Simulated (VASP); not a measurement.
# NbB2 (P6/mmm) in VASP: notebook

One crystal, NbB2, is run at these levels: PBEsol; tasks: relaxation of cell and atoms, vibrations by finite differences.

Everything below comes from runs of VASP 6.6.1. Logs are shortened: lines on timing, memory, paths and dates and some standing lists are left out, and cuts for length are marked.

### Step 1. The structure

The structure is hexagonal, space group P6/mmm (No. 191). Conventional cell: a = 3.086 Å, b = 3.086 Å, c = 3.306 Å, α = 90.00°, β = 90.00°, γ = 120.00°. Nb (site symmetry 6/mmm) is surrounded by 12 B at 2.43 Å. Around B (site symmetry -6m2) lie 3 B at 1.78 Å.

### Step 2. Relaxation of cell and atoms, PBEsol

File INCAR:

```
  PREC = Accurate
  ENCUT = 520
  EDIFF = 1E-7
  ISMEAR = 0
  SIGMA = 0.1
  LREAL = False
  LASPH = True
  NELM = 80
  ALGO = Normal
  ISIF = 3
  LWAVE = False
  LCHARG = False
  GGA = PS
  IBRION = 2
  NSW = 80
  EDIFFG = -0.002
  KPAR = 4
```

File KPOINTS:

```
regular mesh
0
Gamma
  15 15 12
```

File POSCAR:

```
NbB2
1.0
    3.0860000000      0.0000000000      0.0000000000
   -1.5430000000      2.6725544000      0.0000000000
    0.0000000000      0.0000000000      3.3060000000
Nb B
1 2
Direct
    0.0000000000      0.0000000000      0.0000000000
    0.3333333300      0.6666666700      0.5000000000
    0.6666666700      0.3333333300      0.5000000000
```

Potentials or basis: VASP PAW PBE potentials, release 64 (Nb_pv, B).

Command:

```console
$ cat potpaw_PBE.64/Nb_pv/POTCAR potpaw_PBE.64/B/POTCAR > POTCAR
$ mpirun -np 4 vasp_std > vasp.out
```

OUTCAR:

```text
PREC = Accurate
   ENCUT = 520
   EDIFF = 1E-7
   ISMEAR = 0
   LREAL = False
   LASPH = True
   NELM = 80
   ISIF = 3
   GGA = PS
   IBRION = 2
   NSW = 80
   EDIFFG = -0.002

 ion  position               nearest neighbor table
   1  0.000  0.000  0.000-   2 2.43   3 2.43   2 2.43   3 2.43   3 2.43   3 2.43   2 2.43   2 2.43
                             3 2.43   3 2.43   2 2.43   2 2.43
   2  0.333  0.667  0.500-   3 1.78   3 1.78   3 1.78   1 2.43   1 2.43   1 2.43   1 2.43   1 2.43
                             1 2.43
   3  0.667  0.333  0.500-   2 1.78   2 1.78   2 1.78   1 2.43   1 2.43   1 2.43   1 2.43   1 2.43
                             1 2.43

  LATTYP: Found a hexagonal cell.
 ALAT       =     3.0860000000
 C/A-ratio  =     1.0712896954

  Lattice vectors:

 A1 = (   3.0860000000,   0.0000000000,   0.0000000000)
 A2 = (  -1.5430000000,   2.6725544000,   0.0000000000)
 A3 = (   0.0000000000,   0.0000000000,   3.3060000000)

Analysis of symmetry for initial positions (statically):
=====================================================================
 Subroutine PRICEL returns:
 Original cell was already a primitive cell.

 Routine SETGRP: Setting up the symmetry group for a
 hexagonal supercell.

 Subroutine GETGRP returns: Found 24 space group operations
 (whereof 24 operations were pure point group operations)
 out of a pool of 24 trial point group operations.

The static configuration has the point symmetry D_6h.

Analysis of symmetry for dynamics (positions and initial velocities):
=====================================================================
 Subroutine PRICEL returns:
 Original cell was already a primitive cell.

 Routine SETGRP: Setting up the symmetry group for a
 hexagonal supercell.

 Subroutine GETGRP returns: Found 24 space group operations
 (whereof 24 operations were pure point group operations)
 out of a pool of 24 trial point group operations.

The dynamic configuration has the point symmetry D_6h.

 Subroutine INISYM returns: Found 24 space group operations
 (whereof 24 operations are pure point group operations),
 and found     1 'primitive' translations

----------------------------------------------------------------------------------------

                                     Primitive cell

  volume of cell :      27.2662

  direct lattice vectors                    reciprocal lattice vectors
     3.086000000  0.000000000  0.000000000     0.324044070  0.187086931  0.000000000
    -1.543000000  2.672554400  0.000000000     0.000000000  0.374173862  0.000000000
     0.000000000  0.000000000  3.306000000     0.000000000  0.000000000  0.302480339

  length of vectors
     3.086000000  3.086000003  3.306000000     0.374173862  0.374173862  0.302480339

  position of ions in fractional coordinates (direct lattice)
     0.000000000  0.000000000  0.000000000
     0.333333330  0.666666670  0.500000000
     0.666666670  0.333333330  0.500000000

  ion indices of the primitive-cell ions
   primitive index   ion index
                 1           1
                 2           2
                 3           3

----------------------------------------------------------------------------------------

 KPOINTS: regular mesh

Automatic generation of k-mesh.
 Grid dimensions read from file:
 generate k-points for:   15   15   12

 Generating k-lattice:

  Cartesian coordinates                     Fractional coordinates (reciprocal lattice)
     0.021602938  0.012472462  0.000000000     0.066666667  0.000000000  0.000000000
     0.000000000  0.024944924  0.000000000     0.000000000  0.066666667  0.000000000
     0.000000000  0.000000000  0.025206695     0.000000000  0.000000000  0.083333333

  Length of vectors
     0.024944924  0.024944924  0.025206695

  Shift w.r.t. Gamma in fractional coordinates (k-lattice)
     0.000000000  0.000000000  0.000000000

 Subroutine IBZKPT returns following result:
 ===========================================

 Found    189 irreducible k-points:

 Following reciprocal coordinates:
            Coordinates               Weight
  0.000000  0.000000  0.000000      1.000000
  0.066667  0.000000  0.000000      6.000000
  0.133333  0.000000  0.000000      6.000000
  0.200000  0.000000  0.000000      6.000000
  0.266667  0.000000  0.000000      6.000000
  0.333333 -0.000000  0.000000      6.000000
[... 16 lines left out ...]
  0.333333  0.200000  0.000000     12.000000
  0.400000  0.200000  0.000000      6.000000
 [... further k-points ...]
   k-points           NKPTS =    189   k-points in BZ     NKDIM =    189   number of bands    NBANDS=     12
   number of dos      NEDOS =    301   number of ions     NIONS =      3
   total plane-waves  NPLWV =  16128
   dimension x,y,z NGX =    24 NGY =   24 NGZ =   28
   dimension x,y,z NGXF=    48 NGYF=   48 NGZF=   56
   ions per type =               1   2
   NGX,Y,Z   is equivalent  to a cutoff of  12.93, 12.93, 14.08 a.u.
   NGXF,Y,Z  is equivalent  to a cutoff of  25.86, 25.86, 28.16 a.u.
 SYSTEM =  unknown system
   PREC   = accura    normal or accurate (medium, high low for compatibility)
   ISTART =      0    job   : 0-new  1-cont  2-samecut
   ICHARG =      2    charge: 1-file 2-atom 10-const
   ISPIN  =      1    spin polarized calculation?
   LNONCOLLINEAR =      F non collinear calculations
   LSORBIT =      F    spin-orbit coupling
   LASPH  =      T    aspherical Exc in radial PAW
   ENCUT  =  520.0 eV  38.22 Ry    6.18 a.u.   5.74  5.74  6.15*2*pi/ulx,y,z
   NELM   =     80;   NELMIN=  2; NELMDL= -5     # of ELM steps
   EDIFF  = 0.1E-06   stopping-criterion for ELM
   LREAL  =      F    real-space projection
   EDIFFG = -.2E-02   stopping-criterion for IOM
   NSW    =     80    number of steps for IOM
   IBRION =      2    ionic relax: 0-MD 1-quasi-New 2-CG
   NFREE  =      1    steps in history (QN), initial steepest desc. (CG)
   ISIF   =      3    stress and relaxation
   ISYM   =      2    0-nonsym 1-usesym 2-fastsym
   POTIM  = 0.5000    time-step for ionic-motion
   TEBEG  =    0.0;   TEEND  =   0.0 temperature during run
   PSTRESS=    0.0 pullay stress
   NELECT =      17.0000    total number of electrons
   NUPDOWN=      -1.0000    fix difference up-down
   EMIN   =  10.00;   EMAX   =-10.00  energy-range for DOS
   EFERMI =   0.00;   METHOD = LEGACY
   ISMEAR =     0;   SIGMA  =   0.10  broadening in eV -4-tet -1-fermi 0-gaus
   EFERMI_NEDOS =   21; number of points for ismear=-14 and -15
   IALGO  =     38    algorithm
   IMIX   =      4    mixing-type and parameters
     AMIX     =   0.40;   BMIX     =  1.00
     AMIX_MAG =   1.60;   BMIX_MAG =  1.00
  volume/ion in A,a.u.               =       9.09        61.33
  Fermi-wavevector in a.u.,A,eV,Ry     =   1.398565  2.642905 26.612784  1.955984
  Thomas-Fermi vector in A             =   2.521711
   LORBIT       =      0    0 simple, 1 ext, 2 COOP (PROOUT), +10 PAW based schemes
   GGA     = PS    functional components
   LHFCALC =     F    Hartree Fock is set to
   AEXX    =    0.0000 exact exchange contribution
   IVDW    =     0    specifies the selected vdW correction
   LEPSILON=     F    determine dielectric tensor
   LRPA    =     F    only Hartree local field effects (RPA)
 conjugate gradient relaxation of ions
 non-spin polarized calculation
 Gauss-broadening in eV      SIGMA  =   0.10
  energy-cutoff  :      520.00
  volume of cell :       27.27
 maximum number of plane-waves:       752
 NGX is ok and might be reduce to    24
   NGX = 11   NGY = 11   NGZ = 13

--------------------------------------- Ionic step        1  -------------------------------------------

 number of electron      16.9999998 magnetization

 Free energy of the ion-electron system (eV)
  ---------------------------------------------------
  ext. energy  EPLUGINS =         0.00000000
  ---------------------------------------------------
  free energy    TOTEN  =       -27.15234866 eV

  energy without entropy =      -27.14814818  energy(sigma->0) =      -27.15024842

------------------------ aborting loop because EDIFF is reached ----------------------------------------

  FORCE on cell =-STRESS in cart. coord.  units (eV):
  Direction    XX          YY          ZZ          XY          YZ          ZX
  --------------------------------------------------------------------------------------
  -------------------------------------------------------------------------------------
  Total        0.7704378      0.7704378      0.3913766      0.0000000      0.0000000      0.0000000
  in kB       45.2712847     45.2712849     22.9974740      0.0000000      0.0000000      0.0000000
  external PRESSURE =      37.8466812 kB  Pullay stress =       0.0000000 kB
[... 133 lines left out ...]
  energy  without entropy=      -27.1524354344  energy(sigma->0) =      -27.15465376

--------------------------------------- Ionic step        5  -------------------------------------------

 number of electron      16.9999998 magnetization

 Free energy of the ion-electron system (eV)
  ---------------------------------------------------
  ext. energy  EPLUGINS =         0.00000000
  ---------------------------------------------------
  free energy    TOTEN  =       -27.15688380 eV

  energy without entropy =      -27.15241004  energy(sigma->0) =      -27.15464692

 E-fermi :   8.4625     XC(G=0): -13.1368

 val. band max:        8.4461216143   @ k =   0.2667   0.2000   0.2500
 cond. band min:       8.4771235069   @ k =   0.3333   0.0667   0.1667
 fundamental gap:      0.0310018926
 Fermi energy:         8.4624505852

 k-point     1 :       0.0000    0.0000    0.0000
  band No.  band energies     occupation
      1     -23.4526      2.00000
      2     -22.9986      2.00000
      3     -22.9986      2.00000
      4      -5.9021      2.00000
      5       4.0563      2.00000
      6       4.0563      2.00000
      7       4.0985      2.00000
      8       5.3557      2.00000
      9       9.6601      0.00000
     10       9.6601      0.00000
     11      11.5925      0.00000
     12      11.5925      0.00000
[... 331 lines left out ...]
 k-point    24 :       0.4000    0.2000    0.0000
  band No.  band energies     occupation
      1     -23.6556      2.00000
      2     -23.3383      2.00000
      3     -23.3135      2.00000
      4      -1.4704      2.00000
      5      -1.1356      2.00000
      6       1.4062      2.00000
      7       3.7482      2.00000
      8       6.1112      2.00000
      9       6.6910      2.00000
     10       9.4839      0.00000
     11      10.5941      0.00000
     12      13.7813      0.00000

 [... further k-points ...]

------------------------ aborting loop because EDIFF is reached ----------------------------------------

  FORCE on cell =-STRESS in cart. coord.  units (eV):
  Direction    XX          YY          ZZ          XY          YZ          ZX
  --------------------------------------------------------------------------------------
  -------------------------------------------------------------------------------------
  Total       -0.0022318     -0.0022318     -0.0002266      0.0000000     -0.0000000      0.0000000
  in kB       -0.1295995     -0.1295995     -0.0131592      0.0000000     -0.0000000      0.0000000
  external PRESSURE =      -0.0907860 kB  Pullay stress =       0.0000000 kB
[... 18 lines left out ...]
  FREE ENERGIE OF THE ION-ELECTRON SYSTEM (eV)
  ---------------------------------------------------
  free  energy   TOTEN  =       -27.1568838043 eV

  energy  without entropy=      -27.1524100410  energy(sigma->0) =      -27.15464692

 reached required accuracy - stopping structural energy minimisation
```

It took 40 s on 4 MPI ranks of Intel Xeon Platinum 8488C (Sapphire Rapids), shared host; peak memory 0.19 GiB.

Results:

| Quantity | Value |
| --- | --- |
| Free energy | -27.1569 eV |
| Relaxed volume | 9.20 Å³/atom |
| Relaxed cell | a = 3.104 Å, b = 3.104 Å, c = 3.306 Å, α = 90.00°, β = 90.00°, γ = 120.00° |
| Space group after relaxing (to 0.05 Å) | P6/mmm (No. 191) |
| Energy gained by relaxing | 1.5 meV/atom |
| Ionic steps | 5 |
| Pressure after relaxing | 0.0 GPa |
| Band gap on the k mesh | none (metal or under the smearing width) |

The path:
```
step  energy change (eV)  largest force (eV/Å)  pressure (GPa)  volume (Å³)
   1              0.0000                0.0000            3.78        27.27
   2              0.0049                0.0000           -5.56        28.12
   3             -0.0043                0.0000           -0.16        27.61
   4             -0.0045                0.0000           -0.04        27.60
   5             -0.0045                0.0000           -0.01        27.59
```

Final structure:
```xyz
3
Lattice="3.1045 0.0000 0.0000 -1.5522 2.6886 0.0000 0.0000 0.0000 3.3056" Properties=species:S:1:pos:R:3 pbc="T T T"
Nb    0.0000    0.0000    0.0000
B     0.0000    1.7924    1.6528
B     1.5522    0.8962    1.6528
```

Caveat: the PAW data sets were made with another functional, which shifts forces and pressure a little.

### Step 3. Relaxation of cell and atoms, PBEsol

This run uses another cell than the first one, of 9.20 Å³/atom, 1.012 times its volume.

INCAR is that of step 2.

KPOINTS is that of step 2.

File POSCAR:

```
NbB2                                    
1.0
    3.1044914201      0.0000000000      0.0000000000
   -1.5522457100      2.6885684396      0.0000000000
   -0.0000000000     -0.0000000000      3.3056462562
  Nb              B             
     1     2
Direct
     0.0000000000000000    0.0000000000000000    0.0000000000000000
     0.3333333300000021    0.6666666699999979    0.5000000000000000
     0.6666666699999979    0.3333333300000021    0.5000000000000000
```

Potentials or basis: VASP PAW PBE potentials, release 64 (Nb_pv, B).

Command:

```console
$ cat potpaw_PBE.64/Nb_pv/POTCAR potpaw_PBE.64/B/POTCAR > POTCAR
$ mpirun -np 4 vasp_std > vasp.out
```

It took 17 s on 4 MPI ranks of Intel Xeon Platinum 8488C (Sapphire Rapids), shared host; peak memory 0.19 GiB.

It converged, with:

```yaml
Free_energy: -27.1571 eV
Pressure_after_relaxing: 0.0 GPa
Band_gap_on_the_k_mesh: none (metal or under the smearing width)
```

Final structure:
```yaml
crystal:
  lattice:
    - [3.10449, 0.00000, 0.00000]
    - [-1.55225, 2.68857, 0.00000]
    - [0.00000, 0.00000, 3.30565]
  atoms:
    - { symbol: Nb, position: [0.00000, 0.00000, 0.00000] }
    - { symbol: B, position: [0.33333, 0.66667, 0.50000] }
    - { symbol: B, position: [0.66667, 0.33333, 0.50000] }
```

Levels at points of the mesh, in eV from the Fermi level:
| k point | band 5 | band 6 | band 7 | band 8 | band 9 | band 10 | band 11 | band 12 |
| --- | --- | --- | --- | --- | --- | --- | --- | --- |
| (0.00, 0.00, 0.00) | -4.41 | -4.41 | -4.36 | -3.11 | 1.20 | 1.20 | 3.13 | 3.13 |
| (0.00, 0.00, 0.50) | -8.68 | -1.95 | -1.95 | -1.87 | -1.87 | -1.23 | -1.23 | 0.66 |

Caveat: the relaxation stopped at its first step, so nothing moved; the PAW data sets were made with another functional, which shifts forces and pressure a little.

### Step 4. Vibrations by finite differences, PBEsol

This run uses another cell than the first one, of 9.20 Å³/atom, 1.012 times its volume.

File INCAR:

```
  PREC = Accurate
  ENCUT = 520
  EDIFF = 1E-8
  ISMEAR = 0
  SIGMA = 0.1
  LREAL = False
  LASPH = True
  NELM = 80
  ALGO = Normal
  ISIF = 3
  LWAVE = False
  LCHARG = False
  GGA = PS
  NBANDS = 16
  IBRION = 6
  NFREE = 2
  POTIM = 0.015
  NSW = 1
  KPAR = 4
```

KPOINTS is that of step 3.

POSCAR, as its differences from that of step 3:

```diff
@@ -4,3 +4,3 @@
    -1.5522457100      2.6885684396      0.0000000000
-   -0.0000000000     -0.0000000000      3.3056462562
+    0.0000000000      0.0000000000      3.3056462562
   Nb              B
```

Command:

```console
$ cat potpaw_PBE.64/Nb_pv/POTCAR potpaw_PBE.64/B/POTCAR > POTCAR
$ mpirun -np 4 vasp_std > vasp.out
```

Wall time 7.5 min (4 MPI ranks of Intel Xeon Platinum 8488C (Sapphire Rapids), shared host); peak memory 0.65 GiB.

It converged, with:

```
Voigt bulk modulus            : 303 GPa
Highest phonon frequency at Γ : 804 cm⁻¹
```

Phonon frequencies in cm⁻¹ (negative: imaginary):
| q point | frequencies |
| --- | --- |
| (0.000, 0.000, 0.000) | -1 -1 0 424 424 487 550 804 804 |

Elastic tensor in Voigt notation (GPa, in the Cartesian axes of the cell as first typed):
```
625 117 196   0   0   0
117 625 196   0   0   0
196 196 464   0   0   0
  0   0   0 226   0   0
  0   0   0   0 226   0
  0   0   0   0   0 254
```

Clamped-ion elastic tensor (GPa):
```
625 117 196   0   0   0
117 625 196   0   0   0
196 196 464   0   0   0
  0   0   0 226   0   0
  0   0   0   0 226   0
  0   0   0   0   0 254
```

Caveat: elastic constants of metals need much finer meshes, so these are rough; the PAW data sets were made with another functional, which shifts forces and pressure a little.
